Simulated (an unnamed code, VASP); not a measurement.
# HgF2 in two plane-wave programs

Wanted: the spread between two codes on one cell, functional and k mesh. The cell is taken from a series of VASP runs on this material, whose earlier steps may have relaxed, scaled or displaced it; both programs get it as it stands.

Calculated with the unnamed code; plane waves, with VASP 6.6.1 beside it; relaxation of cell and atoms at PBEsol with D3(BJ).

### 1. Set-up

It takes space group Fm-3m (No. 225, cubic). Conventional cell: a = 5.521 Å, b = 5.521 Å, c = 5.521 Å, α = 90.00°, β = 90.00°, γ = 90.00°. Hg has 8 F at 2.39 Å nearest. Nearest to F lie 4 Hg at 2.39 Å. Farther neighbours and most contacts between anions are not listed.

### 2. The unnamed code: relaxation of cell and atoms, PBEsol with D3(BJ)

The unnamed code runs on its default PAW (the set named soft_2) files.

The relaxed volume is the usual yardstick between codes: its relative difference is about their pressure difference at one cell divided by the bulk modulus.

input.yaml reads:

```yaml
crystal:
  lattice:
    - [0.0, 2.7606175818, 2.7606175818]
    - [2.7606175818, 0.0, 2.7606175818]
    - [2.7606175818, 2.7606175818, 0.0]
  atoms:
    - { symbol: Hg, position: [0.0, 0.0, 0.0] }
    - { symbol: F, position: [0.75, 0.75, 0.75] }
    - { symbol: F, position: [0.25, 0.25, 0.25] }
hamiltonian:
  xc: pbesol
  pseudopotentials: { kind: paw }
  dispersion: d3bj
kpoints:
  mp_grid: { grid: [6, 6, 6] }
scf:
  occupations: { method: gaussian, width: 0.03 }
relax:
  f_tol: 0.01
  max_steps: 60
  cell: { stress_tol: 0.05 }
output:
  forces: true
  stress: true
```

Command:

```sh
$ dft run input.yaml --threads 4 --pin off --max-ram 9216MiB --backend cpu --events-out ev --progress --plain --runs-dir out
```

Numbers of over 12 decimals in the logs are rounded to 6 here.

What it wrote:

```text
Engine: dft, aarch64-unknown-linux-gnu
Pseudopotentials: kind: paw
Pseudopotential: Hg, paw, valence charge 20, recommended cutoff 420 eV (normal), Hg.paw
Pseudopotential: F, paw, valence charge 7, recommended cutoff 420 eV (normal), F.paw
Functional definition: PBEsol
  exchange = pbesol_x
  correlation = pbesol_c
Crystal: 3 atoms, lattice volume = 42.077 Å³
Basis set: ecut = 420 eV, 869 PW (Γ), exchange–correlation on 54×54×54 points (8 copies of the dense FFT grid, shifted against one another)
Bands: 21, of which v1, the nominal top of the filled ones, is band 17 counted from 1 (16 counted from 0)
Symmetry: 48 space group operations
Space group: Fm-3m (ITA 225), of the structure as read, at distance tolerance 3.5e-5 Å
k-points: 16 of 216
Non-local potential: Hg, projectors of the file, l = 0: 3, l = 1: 2, l = 2: 2, l = 3: 1
Non-local potential: F, projectors of the file, l = 0: 2, l = 1: 2, l = 2: 1
PAW form: soft (Blöchl's): semilocal exchange-correlation on the pseudo side does not see the compensation charge
PAW frozen core: Hg, regenerated for the run's functional, and the local potential with it (the file was generated under x = pbe(κ = 0.804, μ = 0.219515), c = pbe(β = 0.066725))
PAW frozen core: F, regenerated for the run's functional, and the local potential with it (the file was generated under x = pbe(κ = 0.804, μ = 0.219515), c = pbe(β = 0.066725))
PAW one-centre angular grid: Hg, 590 points (default); XC on 64 Gauss nodes
PAW one-centre angular grid: F, 110 points (default); XC on 64 Gauss nodes
Initial density: superposition of atomic densities (neutral atoms: chi_scale 0, normalization atom), corrected by the library's trained network
Initial wavefunctions: pseudopotential atomic-orbital guess
Functional: x = pbesol(κ = 0.804, μ = 0.123457), c = pbesol(β = 0.046)
SCF iter   1: F=—  HF=-15267.960882 eV  |F-HF|=—  |Δ(HF+E_count)|=         —  Δρ=1.64e-2  dr2=7.40e-2  ethr=1.77e-3  ⟨swp⟩=5.4  Hψ=1411  notcnv=0
preconditioner: auto → none  [insulator: Δε(μ)=0.673 eV  Ē_g=14.863 eV  σ=0.030 eV  W_gap=1.00  n_scr=14 (ndim 8)  ℏωp=29.2 eV  f_vac=0.134  D(μ)=0.00/eV (n_scr^D=0)  ε∞_Penn≈4.9]
SCF iter   2: F=—  HF=-15267.948791 eV  |F-HF|=—  |Δ(HF+E_count)|=   1.21e-2  Δρ=9.61e-3  dr2=2.54e-2  ethr=2.18e-4  ⟨swp⟩=2.0  Hψ=736  notcnv=0
SCF iter   3: F=—  HF=-15267.941625 eV  |F-HF|=—  |Δ(HF+E_count)|=   7.17e-3  Δρ=9.00e-4  dr2=1.89e-4  ethr=7.48e-5  ⟨swp⟩=2.1  Hψ=593  notcnv=0
SCF iter   4: F=—  HF=-15267.941632 eV  |F-HF|=—  |Δ(HF+E_count)|=   6.94e-6  Δρ=3.49e-4  dr2=1.68e-5  ethr=5.54e-7  ⟨swp⟩=2.5  Hψ=547  notcnv=0
SCF iter   5: F=—  HF=-15267.941577 eV  |F-HF|=—  |Δ(HF+E_count)|=   5.51e-5  Δρ=2.09e-5  dr2=9.78e-8  ethr=4.94e-8  ⟨swp⟩=2.5  Hψ=614  notcnv=0
SCF iter   6: F=-15267.941577 eV  HF=-15267.941577 eV  |F-HF|=2.83e-9  |Δ(HF+E_count)|=   6.87e-8  Δρ=4.23e-6  dr2=3.11e-9  ethr=2.88e-10  ⟨swp⟩=2.0  Hψ=1194  notcnv=0
SCF 1 converged in 6 iterations: F = -15267.941577 eV  dr2 = 3.11e-9
  greatest PAW one-centre occupation: 1.000 electrons in one spin orbital (limit 2), on the Hg atom at site 0 (counted from 0), in its partial waves of l = 0
relax step   1: F+E_penalty+E_count = -15267.94157698 eV  Δ(F+E_penalty+E_count) = +0.000e0 eV  max|allowed force component| = 1.156e-17 eV/Å  Δτ_max = 0.0000 Å  P = -0.631 GPa  Ω = 42.077 Å³  (6 SCF iters, dr2 threshold 1.00e-7 eV, accepted)
[...]
relax step   2: F+E_penalty+E_count = -15267.94317258 eV  Δ(F+E_penalty+E_count) = -1.596e-3 eV  max|allowed force component| = 4.395e-17 eV/Å  Δτ_max = 0.0000 Å  P = +0.156 GPa  Ω = 41.784 Å³  energy of the carried Pulay correction = +1.156e-3 eV  (5 SCF iters, dr2 threshold 3.00e-7 eV, accepted)
[...]
relax step   3: F+E_penalty+E_count = -15267.94297187 eV  Δ(F+E_penalty+E_count) = +2.007e-4 eV  max|allowed force component| = 8.250e-17 eV/Å  Δτ_max = 0.0000 Å  P = -0.001 GPa  Ω = 41.842 Å³  energy of the carried Pulay correction = +9.276e-4 eV  (4 SCF iters, dr2 threshold 6.08e-8 eV, accepted)
[...]
relax step   4: F+E_penalty+E_count = -15267.94201016 eV  Δ(F+E_penalty+E_count) = +9.617e-4 eV  max|allowed force component| = 7.324e-17 eV/Å  Δτ_max = 0.0000 Å  P = -0.042 GPa  Ω = 41.842 Å³  stress off target by 4.18e-2 GPa  SCF on the basis re-selected at this cell (its energy is not comparable with the rows above)  (6 SCF iters)
basis re-selected at this cell: Δ(F+E_penalty+E_count) = +9.617e-4 eV, ΔP = -0.041 GPa vs the last step (what re-selecting the basis moved, of the pressure what is left beyond the Pulay correction that the steps carried, after the strain that the cell walked since its last selection, with what the two solves' SCF thresholds leave and, on support functions, any second-order correction that the steps lacked; it is no m [...]
SCF converged after 6 iterations
Free energy (F): -15267.942010 eV
Harris-Foulkes:  -15267.942010 eV  (|F-HF|=0.00e0)
Internal energy: -15267.942010 eV  (E = F + TS)
E sigma→0 (E₀):  -15267.942010 eV
Fermi energy:    7.538707 eV
--- Per-component energies (eV) ---
  E_band       = -481.538523
  E_kinetic    = 1011.812617
  E_local      = -3788.704394  (includes V_loc(G=0)·N_el)
  E_nonlocal   = 229.099619
  E_hartree    = 1549.883476
  E_xc         = -372.772037
  E_vxc        = -460.052837  (∫ρ·V_xc dr)
  E_paw        = -10188.010798  (= ΣΔE_a)
  E_vpaw       = -573.465509  (= ΣTr[D̂ρ^β])
  E_aug_tail   = 0.004988  (compensation charges beyond the density's cutoff)
  E_ewald      = -3709.247640
  E_disp       = -0.421378  (pairwise vdW)
  E_core_change = 0.413537  (= ΣΔE_core)
  E_smearing   = -0.000000  (= −TS)
  E_closure    = -0.000000  (closes the sum)
  Σ components = -15267.942010   (vs F -15267.942010, Δ=0.00e0)
--- Forces (eV/Å), atoms counted from 1 ---
  atom   1  Hg    -0.00000000     0.00000000    -0.00000000
  atom   2  F     -0.00000000     0.00000000     0.00000000
  atom   3  F      0.00000000    -0.00000000    -0.00000000
  max |Σ_I F_I| component: 1.39e-17 eV/Å
--- Stress (GPa, compression-positive) ---
       -0.041810      -0.000000      -0.000000
       -0.000000      -0.041810      -0.000000
       -0.000000      -0.000000      -0.041810
  P = ⅓ Tr σ = -0.0418 GPa (-0.418 kbar)
--- Relaxed structure (3 steps of the walk, 3 accepted, 1 SCFs on fresh bases) ---
  F+E_penalty+E_count = -15267.94201016 eV   max|allowed force component| = 7.324e-17 eV/Å   (the final SCF, on the basis selected at the relaxed cell)
  cell:  # Å, volume = 41.8416 Å³
    - [0, 2.755451, 2.755451]
    - [2.755451, 0, 2.755451]
    - [2.755451, 2.755451, 0]
  atoms:
    - { symbol: Hg, position: [0, 0, 0] }
    - { symbol: F, position: [0.750000, 0.750000, 0.750000] }
    - { symbol: F, position: [0.250000, 0.250000, 0.250000] }
```

Elapsed: 1.1 s, on 4 threads of Arm Neoverse V2, shared host; peak memory 0.31 GiB.

### 3. VASP: relaxation of cell and atoms, PBEsol with D3(BJ)

The same cell, functional, mesh and smearing now go to VASP, with its own data sets and cutoff.

Lines of VASP's logs that name or quote its potential files are left out.

INCAR reads:

```
SYSTEM = HgF2
PREC = Accurate
ENCUT = 520
EDIFF = 1E-06
NELM = 100
ISMEAR = 0
SIGMA = 0.03
LREAL = .FALSE.
ALGO = Normal
GGA = PS
IVDW = 12
NBANDS = 19
LORBIT = 11
LWAVE = .FALSE.
LCHARG = .FALSE.
KPAR = 4
IBRION = 2
NSW = 50
ISIF = 3
EDIFFG = -0.006
```

POSCAR reads:

```
HgF2
1.0
    0.0000000000      2.7606175818      2.7606175818
    2.7606175818      0.0000000000      2.7606175818
    2.7606175818      2.7606175818      0.0000000000
Hg F
1 2
Direct
    0.0000000000      0.0000000000      0.0000000000
    0.7500000000      0.7500000000      0.7500000000
    0.2500000000      0.2500000000      0.2500000000
```

KPOINTS reads:

```
Automatic mesh
0
Gamma
6 6 6
0 0 0
```

Potentials, in the order of the species: Hg and F (PBE family, release 64).

Command:

```sh
$ mpirun -np 4 vasp_std
```

What it wrote:

```text
[banner, memory and clock lines left out]
running    4 mpi-ranks, on    1 nodes
 distrk:  each k-point on    1 cores,    4 groups
 distr:  one band on    1 cores,    1 groups

 POSCAR found type information on POSCAR HgF
 POSCAR found :  2 types and       3 ions
|                                                                             |
|               ----> ADVICE to this user running VASP <----                  |
|                                                                             |
|     You enforced a specific xc type in the INCAR file but a different       |
|     [... a line on the potential file left out ...]
|     I HOPE YOU KNOW WHAT YOU ARE DOING!                                     |
|                                                                             |

 LDA part: xc-table for (Slater+PW92), standard interpolation
 POSCAR, INCAR and KPOINTS ok, starting setup
 FFT: planning ... GRIDC
 FFT: planning ... GRID_SOFT
 FFT: planning ... GRID
 WAVECAR not read
 entering main loop
       N       E                     dE             d eps       ncg     rms          rms(c)
DAV:   1     0.200278877642E+03    0.20028E+03   -0.15241E+04   616   0.137E+03
DAV:   2    -0.118015042159E+01   -0.20146E+03   -0.19267E+03   652   0.343E+02
DAV:   3    -0.100712829673E+02   -0.88911E+01   -0.88636E+01   674   0.767E+01
DAV:   4    -0.101150288176E+02   -0.43746E-01   -0.43743E-01   656   0.558E+00
DAV:   5    -0.101151965602E+02   -0.16774E-03   -0.16774E-03   677   0.317E-01    0.107E+01
DAV:   6    -0.870141589555E+01    0.14138E+01   -0.37808E+00   766   0.295E+01    0.872E+00
DAV:   7    -0.868781394788E+01    0.13602E-01   -0.47835E-01   608   0.703E+00    0.517E+00
DAV:   8    -0.866651638437E+01    0.21298E-01   -0.11150E-01   614   0.330E+00    0.569E-01
DAV:   9    -0.866150912075E+01    0.50073E-02   -0.15929E-02   714   0.156E+00    0.122E-01
DAV:  10    -0.866175713207E+01   -0.24801E-03   -0.30940E-03   626   0.663E-01    0.838E-02
DAV:  11    -0.866180996109E+01   -0.52829E-04   -0.12551E-04   638   0.194E-01    0.553E-02
DAV:  12    -0.866183035903E+01   -0.20398E-04   -0.48050E-05   623   0.969E-02    0.764E-03
DAV:  13    -0.866183139446E+01   -0.10354E-05   -0.65241E-06   671   0.332E-02    0.103E-02
DAV:  14    -0.866183196260E+01   -0.56814E-06   -0.28266E-06   595   0.238E-02
   1 F= -.90806883E+01 E0= -.90806883E+01  d E =-.908069E+01
 curvature:   0.00 expect dE= 0.000E+00 dE for cont linesearch  0.000E+00
 trial: gam= 0.00000 g(F)=  0.204E-47 g(S)=  0.230E-04 ort = 0.000E+00 (trialstep = 0.100E+01)
 search vector abs. value=  0.230E-04
 bond charge predicted
       N       E                     dE             d eps       ncg     rms          rms(c)
DAV:   1    -0.866167502695E+01    0.15637E-03   -0.57834E-03   641   0.806E-01    0.132E-01
DAV:   2    -0.866141025376E+01    0.26477E-03   -0.88167E-04   641   0.256E-01    0.254E-02
DAV:   3    -0.866138773082E+01    0.22523E-04   -0.52184E-05   629   0.144E-01    0.364E-02
DAV:   4    -0.866138530022E+01    0.24306E-05   -0.76925E-06   629   0.308E-02    0.282E-02
DAV:   5    -0.866138512046E+01    0.17976E-06   -0.17170E-06   586   0.126E-02
   2 F= -.90806916E+01 E0= -.90806916E+01  d E =-.328329E-05
 trial-energy change:   -0.000003  1 .order   -0.000004   -0.000023    0.000014
 step:   0.6155(harm=  0.6155)  dis= 0.00000  next Energy=    -9.080695 (dE=-0.707E-05)
 reached required accuracy - stopping structural energy minimisation
```

From OUTCAR (step 3):

```text
ion  position               nearest neighbor table
   1  0.000  0.000  0.000-   2 2.39   2 2.39   2 2.39   2 2.39   3 2.39   3 2.39   3 2.39   3 2.39

  LATTYP: Found a face centered cubic cell.
 ALAT       =     5.5212351636

 Subroutine GETGRP returns: Found 48 space group operations
 (whereof 48 operations were pure point group operations)

The static configuration has the point symmetry O_h .

 Found     16 irreducible k-points:

   k-points           NKPTS =     16   k-points in BZ     NKDIM =     16   number of bands    NBANDS=     19

   dimension x,y,z NGX =    30 NGY =   30 NGZ =   30
   dimension x,y,z NGXF=    60 NGYF=   60 NGZF=   60

   ENCUT  =  520.0 eV  38.22 Ry    6.18 a.u.   7.26  7.26  7.26*2*pi/ulx,y,z

   NELECT =      26.0000    total number of electrons

 k-points in reciprocal lattice and weights: Automatic mesh
   0.00000000  0.00000000  0.00000000       0.005
   0.16666667  0.00000000  0.00000000       0.037
   0.33333333  0.00000000  0.00000000       0.037
   0.50000000  0.00000000  0.00000000       0.019
   0.16666667  0.16666667  0.00000000       0.028
   0.33333333  0.16666667  0.00000000       0.111
   0.50000000  0.16666667  0.00000000       0.111
  -0.33333333  0.16666667  0.00000000       0.111
  -0.16666667  0.16666667  0.00000000       0.056
[...]
-0.33333333  0.33333333  0.16666667       0.111
  -0.33333333  0.50000000  0.16666667       0.056

 Edisp (eV)   -0.41886

 average (electrostatic) potential at core
       1 -40.6146       2 -77.9871       3 -77.9871

 E-fermi :  -0.7431

 k-point     1 :       0.0000    0.0000    0.0000
  band No.  band energies     occupation
    ...
      9      -2.5183      2.00000
     10      -2.5183      2.00000
     11      -0.9522      2.00000
     12      -0.9522      2.00000
     13      -0.9522      2.00000
     14      -0.1899      0.00000
     15      10.7247      0.00000
     16      10.7247      0.00000
     17      10.7247      0.00000
     18      14.4443      0.00000
    ...

 k-point     2 :       0.1667    0.0000    0.0000
  band No.  band energies     occupation
    ...
      9      -2.5759      2.00000
     10      -2.5759      2.00000
     11      -1.3665      2.00000
     12      -1.0236      2.00000
     13      -1.0236      2.00000
     14       0.9455      0.00000
     15       9.3359      0.00000
     16      11.0909      0.00000
     17      11.0909      0.00000
     18      16.3435      0.00000
    ...

 k-point     3 :       0.3333    0.0000    0.0000
  band No.  band energies     occupation
    ...
      9      -2.9301      2.00000
     10      -2.9301      2.00000
     11      -2.4626      2.00000
     12      -1.0738      2.00000
     13      -1.0738      2.00000
     14       2.7010      0.00000
     15       7.8201      0.00000
     16      11.8852      0.00000
     17      11.8852      0.00000
     18      16.9887      0.00000
    ...

 Edisp (eV)   -0.41931

  Total       0.01363     0.01363     0.01363    -0.00000     0.00000     0.00000
  in kB       0.51966     0.51966     0.51966    -0.00000     0.00000     0.00000
  external pressure =        0.52 kB  Pullay stress =        0.00 kB

  energy-cutoff  :      520.00
  volume of cell :       42.03
      direct lattice vectors                 reciprocal lattice vectors
     0.000000000  2.759648552  2.759648552    -0.181182491  0.181182491  0.181182491
     2.759648552  0.000000000  2.759648552     0.181182491 -0.181182491  0.181182491
     2.759648552  2.759648552 -0.000000000     0.181182491  0.181182491 -0.181182491

 POSITION                                       TOTAL-FORCE (eV/Angst)
 -----------------------------------------------------------------------------------
      2.75965      5.51930      2.75965        -0.000000      0.000000     -0.000000
      4.13947      4.13947      4.13947        -0.000000     -0.000000      0.000000
      1.37982      1.37982      1.37982         0.000000      0.000000     -0.000000
 -----------------------------------------------------------------------------------
    total drift:                                0.000000     -0.000000      0.000000

  FREE ENERGIE OF THE ION-ELECTRON SYSTEM (eV)
  ---------------------------------------------------
  free  energy   TOTEN  =        -9.0806916033 eV

  energy  without entropy=       -9.0806916033  energy(sigma->0) =       -9.08069160

 reached required accuracy - stopping structural energy minimisation

 total charge
# of ion       s       p       d       tot
------------------------------------------
    1        0.381   0.234   9.582  10.196
    2        1.743   4.279   0.000   6.022
    3        1.743   4.279   0.000   6.022
--------------------------------------------------
tot          3.866   8.792   9.582  22.239

[... 3 further parts left out ...]
```

CONTCAR:

```
HgF2
   1.00000000000000
     0.0000000000000000    2.7596485519358711    2.7596485519358711
     2.7596485519358711    0.0000000000000000    2.7596485519358711
     2.7596485519358711    2.7596485519358711   -0.0000000000000000
  Hg              F
     1     2
Direct
     1.0000000000000000    0.0000000000000000    1.0000000000000000
     0.7500000000000000    0.7500000000000000    0.7500000000000000
     0.2500000000000000    0.2500000000000000    0.2500000000000000
```

The run keeps the 48 symmetry operations of its start, so it cannot find a distortion of lower symmetry.

### 4. Side by side

Known differences besides the potentials themselves: both relaxations stop at a tolerance, which leaves soft axes loose, and VASP keeps its plane-wave basis; the data sets hold 34 valence electrons in the unnamed code (default PAW (the set named soft_2) files) and 26 in VASP; the cutoff is 420 eV in the unnamed code and 520 eV in VASP; the unnamed code makes its cores anew for this functional, VASP keeps those of its PBE data sets; VASP leaves aspherical gradient terms in its spheres out (LASPH is not set), the unnamed code keeps them; the unnamed code adds a Pulay correction to the stress that steers its cell, VASP none. Total energies have different zeros and are not compared.

Both answers:

```tsv
quantity	unnamed code	VASP	difference
volume (Å³)	41.84	42.03	-0.46 %
edge a after relaxation, in the typed setting (Å)	3.897	3.903	-0.15 %
```

The walks stopped with -0.04 GPa left in the unnamed code and 0.05 GPa in VASP; each walk ends within a tolerance, so the volume difference is uncertain by about these residues over the bulk modulus, most in soft cells.

### 5. Outcome

| Quantity | Value |
| --- | --- |
| difference in volume (relaxation of cell and atoms, PBEsol with D3(BJ)) | -0.46 % |

In words: The difference in volume is -0.46 % (relaxation of cell and atoms, PBEsol with D3(BJ)), within the 1.2 % picked in this series as the mark of a large difference, as far as the stopping tolerances let one tell. How closely two codes agree says nothing of how well the functional describes the real material.

[Lines on the potential files, build, host, timing and source positions are cut from VASP's logs without a mark.]

[Logs are printed without paths, hosts, clocks, repeated set-up lines and the standing remarks that a program may print on its own settings, such as how far it seeks lower states.]

[Hosts, paths, dates, database ids (printed as entryN), source tags and the programs' standing remarks are cut or masked in the printed files.]
